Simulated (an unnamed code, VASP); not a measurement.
# Cross-check of TaN between VASP and the unnamed code, part 3 of 3

Wanted: the spread between two codes on one cell, functional and k mesh. The cell is taken from a series of runs on this material, whose earlier steps may have relaxed, scaled, displaced or heated it; both programs get it as it stands.

VASP 6.6.1 and the unnamed code.

So far: Starting point; the unnamed code: zone-centre phonons, PBEsol; VASP: zone-centre phonons, PBEsol.

## (3) VASP: zone-centre phonons, PBEsol (continued)

Level of this step: PBEsol; plane waves and PAW (N, Ta_pv) (VASP).

Numbers of over 12 decimals in the logs are rounded to 6 here.

Parts of OUTCAR (step 3):

```text
ion  position               nearest neighbor table
   1  0.394  0.000  0.000-   6 2.03   5 2.16   5 2.16   4 2.16   4 2.16
   2  0.606  0.606  0.000-   6 2.03   4 2.16   4 2.16   5 2.16   5 2.16
   3  0.000  0.394  0.000-   6 2.03   5 2.16   5 2.16   4 2.16   4 2.16
   4  0.333  0.667  0.500-   2 2.16   2 2.16   3 2.16   3 2.16   1 2.16   1 2.16   5 2.98   5 2.98
                             5 2.98   6 3.32   6 3.32   6 3.32   6 3.32   6 3.32   6 3.32
   5  0.667  0.333  0.500-   1 2.16   1 2.16   3 2.16   3 2.16   2 2.16   2 2.16   4 2.98   4 2.98
                             4 2.98   6 3.32   6 3.32   6 3.32   6 3.32   6 3.32   6 3.32
   6  0.000  0.000  0.000-   3 2.03   2 2.03   1 2.03   4 3.32   4 3.32   4 3.32   4 3.32   5 3.32
                             5 3.32   5 3.32   5 3.32   5 3.32   5 3.32   4 3.32   4 3.32

  LATTYP: Found a hexagonal cell.
 ALAT       =     5.1658570985
 C/A-ratio  =     0.5662141938

 Subroutine GETGRP returns: Found 12 space group operations
 (whereof 12 operations were pure point group operations)

The static configuration has the point symmetry D_3h.

 Found     84 irreducible k-points:

   k-points           NKPTS =     84   k-points in BZ     NKDIM =     84   number of bands    NBANDS=     30

   dimension x,y,z NGX =    42 NGY =   42 NGZ =   24
   dimension x,y,z NGXF=    84 NGYF=   84 NGZF=   48

   ENCUT  =  600.0 eV  44.10 Ry    6.64 a.u.  10.32 10.32  5.84*2*pi/ulx,y,z

   NELECT =      48.0000    total number of electrons

 k-points in reciprocal lattice and weights: Automatic mesh
   0.00000000  0.00000000  0.00000000       0.001
   0.11111111 -0.00000000  0.00000000       0.006
   0.22222222 -0.00000000  0.00000000       0.006
   0.33333333 -0.00000000  0.00000000       0.006
   0.44444444 -0.00000000  0.00000000       0.006
   0.11111111  0.11111111  0.00000000       0.006
   0.22222222  0.11111111  0.00000000       0.012
   0.33333333  0.11111111  0.00000000       0.012
   0.44444444  0.11111111  0.00000000       0.006
[...]
-----------------------------------------------------------------------------------
    total drift:                               -0.000105     -0.000028     -0.000000

 Eigenvectors and eigenvalues of the dynamical matrix
 ----------------------------------------------------

   1 f  =   21.127686 THz   132.749167 2PiTHz  704.743751 cm-1    87.377050 meV
             X         Y         Z           dx          dy          dz
      2.034783  0.000000  0.000000     0.000000   -0.577350    0.000000
      1.565537  2.711590  0.000000    -0.500000    0.288675    0.000000
     -1.017391  1.762174  0.000000     0.500000    0.288675   -0.000000
      0.000000  2.982509  1.462491     0.000000    0.000000    0.000000
      2.582929  1.491255  1.462491    -0.000000   -0.000000   -0.000000
      0.000000  0.000000  0.000000    -0.000000    0.000000   -0.000000

   2 f  =   19.784884 THz   124.312095 2PiTHz  659.952709 cm-1    81.823671 meV
             X         Y         Z           dx          dy          dz
      2.034783  0.000000  0.000000    -0.651855   -0.095318    0.000000
      1.565537  2.711590  0.000000     0.173224   -0.044458   -0.000000
     -1.017391  1.762174  0.000000    -0.283362    0.644652   -0.000000
      0.000000  2.982509  1.462491     0.018391   -0.032139    0.000000
      2.582929  1.491255  1.462491     0.036766   -0.004407   -0.000000
      0.000000  0.000000  0.000000     0.156853   -0.103927    0.000000

   3 f  =   19.784884 THz   124.312095 2PiTHz  659.952709 cm-1    81.823671 meV
             X         Y         Z           dx          dy          dz
      2.034783  0.000000  0.000000     0.431902   -0.143860   -0.000000
      1.565537  2.711590  0.000000     0.381042    0.681219    0.000000
     -1.017391  1.762174  0.000000    -0.308068    0.224634    0.000000
      0.000000  2.982509  1.462491    -0.032139   -0.018391    0.000000
      2.582929  1.491255  1.462491    -0.004407   -0.036766    0.000000
      0.000000  0.000000  0.000000    -0.103927   -0.156853    0.000000

   4 f  =   18.805225 THz   118.156713 2PiTHz  627.274782 cm-1    77.772126 meV
             X         Y         Z           dx          dy          dz
      2.034783  0.000000  0.000000    -0.577350    0.000000   -0.000000
      1.565537  2.711590  0.000000     0.288675    0.500000   -0.000000
     -1.017391  1.762174  0.000000     0.288675   -0.500000    0.000000
      0.000000  2.982509  1.462491    -0.000000   -0.000000   -0.000000
      2.582929  1.491255  1.462491    -0.000000   -0.000000    0.000000
      0.000000  0.000000  0.000000    -0.000000   -0.000000   -0.000000

   5 f  =   17.863031 THz   112.236737 2PiTHz  595.846594 cm-1    73.875529 meV
             X         Y         Z           dx          dy          dz
      2.034783  0.000000  0.000000     0.124529   -0.430954   -0.000000
      1.565537  2.711590  0.000000     0.669858   -0.397351    0.000000
     -1.017391  1.762174  0.000000     0.368092    0.058116   -0.000000
      0.000000  2.982509  1.462491    -0.136604    0.058541    0.000000
      2.582929  1.491255  1.462491    -0.107169    0.102968   -0.000000
      0.000000  0.000000  0.000000    -0.079651    0.052772   -0.000000

   6 f  =   17.863031 THz   112.236737 2PiTHz  595.846594 cm-1    73.875529 meV
             X         Y         Z           dx          dy          dz
      2.034783  0.000000  0.000000     0.082505    0.650457   -0.000000
      1.565537  2.711590  0.000000     0.116108    0.105128    0.000000
     -1.017391  1.762174  0.000000     0.571576    0.406894   -0.000000
      0.000000  2.982509  1.462491    -0.058541   -0.136604    0.000000
      2.582929  1.491255  1.462491    -0.102968   -0.107169    0.000000
      0.000000  0.000000  0.000000    -0.052772   -0.079651    0.000000

   7 f  =   17.585063 THz   110.490212 2PiTHz  586.574575 cm-1    72.725946 meV
             X         Y         Z           dx          dy          dz
      2.034783  0.000000  0.000000    -0.000000   -0.000000   -0.554293
      1.565537  2.711590  0.000000     0.000000   -0.000000   -0.554293
     -1.017391  1.762174  0.000000    -0.000000   -0.000000   -0.554293
      0.000000  2.982509  1.462491     0.000000    0.000000    0.188128
      2.582929  1.491255  1.462491     0.000000    0.000000    0.188128
      0.000000  0.000000  0.000000     0.000000   -0.000000    0.086562

   8 f  =   17.190613 THz   108.011804 2PiTHz  573.417112 cm-1    71.094629 meV
             X         Y         Z           dx          dy          dz
      2.034783  0.000000  0.000000    -0.000000   -0.000000   -0.815711
      1.565537  2.711590  0.000000    -0.000000   -0.000000    0.438875
     -1.017391  1.762174  0.000000    -0.000000    0.000000    0.376835
      0.000000  2.982509  1.462491    -0.000000    0.000000    0.000000
      2.582929  1.491255  1.462491     0.000000    0.000000   -0.000000
      0.000000  0.000000  0.000000     0.000000   -0.000000    0.000000

   9 f  =   17.190613 THz   108.011804 2PiTHz  573.417112 cm-1    71.094629 meV
             X         Y         Z           dx          dy          dz
      2.034783  0.000000  0.000000     0.000000   -0.000000   -0.035819
      1.565537  2.711590  0.000000     0.000000   -0.000000   -0.688517
     -1.017391  1.762174  0.000000     0.000000    0.000000    0.724335
      0.000000  2.982509  1.462491    -0.000000    0.000000    0.000000
      2.582929  1.491255  1.462491    -0.000000   -0.000000   -0.000000
      0.000000  0.000000  0.000000    -0.000000   -0.000000    0.000000

  10 f  =    6.920587 THz    43.483331 2PiTHz  230.845934 cm-1    28.621235 meV
             X         Y         Z           dx          dy          dz
      2.034783  0.000000  0.000000    -0.002088   -0.019511   -0.000000
      1.565537  2.711590  0.000000    -0.003134   -0.002548    0.000000
     -1.017391  1.762174  0.000000    -0.017301   -0.011935    0.000000
      0.000000  2.982509  1.462491     0.621984   -0.320543    0.000000
      2.582929  1.491255  1.462491    -0.537674    0.447793   -0.000000
      0.000000  0.000000  0.000000    -0.077980   -0.117697   -0.000000

  11 f  =    6.920587 THz    43.483331 2PiTHz  230.845934 cm-1    28.621235 meV
             X         Y         Z           dx          dy          dz
      2.034783  0.000000  0.000000     0.003152   -0.012927   -0.000000
      1.565537  2.711590  0.000000     0.020114   -0.011882    0.000000
     -1.017391  1.762174  0.000000     0.010728    0.002286   -0.000000
      0.000000  2.982509  1.462491     0.320543    0.621984    0.000000
      2.582929  1.491255  1.462491    -0.447793   -0.537674   -0.000000
      0.000000  0.000000  0.000000     0.117697   -0.077980    0.000000

  12 f  =    5.700287 THz    35.815959 2PiTHz  190.141103 cm-1    23.574482 meV
             X         Y         Z           dx          dy          dz
      2.034783  0.000000  0.000000     0.078783    0.033021    0.000000
      1.565537  2.711590  0.000000    -0.054588    0.024815    0.000000
     -1.017391  1.762174  0.000000     0.019205   -0.086584   -0.000000
      0.000000  2.982509  1.462491    -0.404079    0.119654    0.000000
      2.582929  1.491255  1.462491    -0.267789    0.325401   -0.000000
      0.000000  0.000000  0.000000     0.659637   -0.436953    0.000000

  13 f  =    5.700287 THz    35.815959 2PiTHz  190.141103 cm-1    23.574482 meV
             X         Y         Z           dx          dy          dz
      2.034783  0.000000  0.000000     0.052187   -0.049850   -0.000000
      1.565537  2.711590  0.000000     0.043980    0.083521   -0.000000
     -1.017391  1.762174  0.000000    -0.067419    0.009729    0.000000
      0.000000  2.982509  1.462491    -0.119654   -0.404079    0.000000
      2.582929  1.491255  1.462491    -0.325401   -0.267789   -0.000000
      0.000000  0.000000  0.000000     0.436953    0.659637    0.000000
    [... 43 further lines ...]
      2.582929  1.491255  1.462491    -0.000000    0.000000   -0.556261
      0.000000  0.000000  0.000000    -0.000000    0.000000   -0.556101

 ELASTIC MODULI CONTR FROM IONIC RELAXATION (kBar)
 Direction    XX          YY          ZZ          XY          YZ          ZX
 --------------------------------------------------------------------------------
 XX        -513.6856    132.8651     29.9552      0.0000      0.0000     -0.0000
 YY         132.8651   -513.6856     29.9552      0.0000      0.0000     -0.0000
 ZZ          29.9552     29.9552     -4.7125     -0.0000     -0.0000      0.0000
 XY           0.0000      0.0000     -0.0000   -323.2780     -0.0000      0.0000
 YZ           0.0000      0.0000     -0.0000     -0.0000    -28.9096      0.0000
 ZX          -0.0000     -0.0000      0.0000      0.0000      0.0000    -22.6815
 --------------------------------------------------------------------------------
```

## (4) Side by side

Known differences besides the potentials themselves: the data sets hold 54 valence electrons in the unnamed code (on its PAW soft_1 files) and 48 in VASP; the cutoff is 420 eV in the unnamed code and 600 eV in VASP; the unnamed code makes its cores anew for this functional, VASP keeps those of its PBE data sets. Total energies have different zeros and are not compared.

Compared:

| quantity | unnamed code | VASP | difference |
| --- | --- | --- | --- |
| optical mode 1 (cm⁻¹) | 147.4 | 147.1 | +0.20 % |
| optical mode 2 (cm⁻¹) | 185.9 | 186.7 | -0.44 % |
| optical mode 3 to 4 (cm⁻¹) | 189.9 | 190.1 | -0.14 % |
| optical mode 5 to 6 (cm⁻¹) | 230.4 | 230.8 | -0.18 % |
| optical mode 7 to 8 (cm⁻¹) | 570.1 | 573.4 | -0.58 % |
| optical mode 9 (cm⁻¹) | 584.4 | 586.6 | -0.36 % |
| optical mode 10 to 11 (cm⁻¹) | 592.0 | 595.8 | -0.65 % |
| optical mode 12 (cm⁻¹) | 621.8 | 627.3 | -0.88 % |
| optical mode 13 to 14 (cm⁻¹) | 655.0 | 660.0 | -0.75 % |
| optical mode 15 (cm⁻¹) | 701.3 | 704.7 | -0.49 % |

Modes are paired by rising frequency, not by their patterns, so a pair may set unlike modes beside each other; they are those without the splitting of longitudinal modes.

## (5) What came out

| Quantity | Value |
| --- | --- |
| r.m.s. difference of the optical zone-centre modes, each program's sorted by frequency (zone-centre phonons, PBEsol) | 3.1 cm⁻¹ |
| difference in optical mode 12 (zone-centre phonons, PBEsol) | -0.9 % |

The r.m.s. difference of the optical zone-centre modes, each program's sorted by frequency is 3.1 cm⁻¹ (zone-centre phonons, PBEsol). The data sets hold unlike numbers of valence electrons (54 in the unnamed code and 48 in VASP), so part of the differences may come from the potentials. Among the rows given in per cent, the largest difference of the zone-centre phonons, PBEsol pair is in optical mode 12, -0.9 %. Such differences can come from data sets, numerical settings and the points named under the comparisons, not from the functional's error against experiment.

Wall times of the underlying runs (DFPT phonons, PBEsol, TaN, 6 atoms, k-mesh 9×9×12), on shared hosts:

| program | cutoff | hardware | wall time |
| --- | --- | --- | --- |
| VASP | 600 eV | 2 MPI ranks of Intel Xeon Platinum 8375C at 2.90GHz (Ice Lake) | not given |
| unnamed code | 420 eV | 8 threads of Arm Neoverse V2 | 65 s |

[Lines on the potential files, build, host, timing and source positions are cut from VASP's logs without a mark.]

[Logs are printed without paths, hosts, clocks, repeated set-up lines and the standing remarks that a program may print on its own settings, such as how far it seeks lower states.]

[Hosts, paths, dates, database ids (printed as entryN), source tags and the programs' standing remarks are cut or masked in the printed files.]

[VASP runs that did not converge can be left out without a line of their own.]
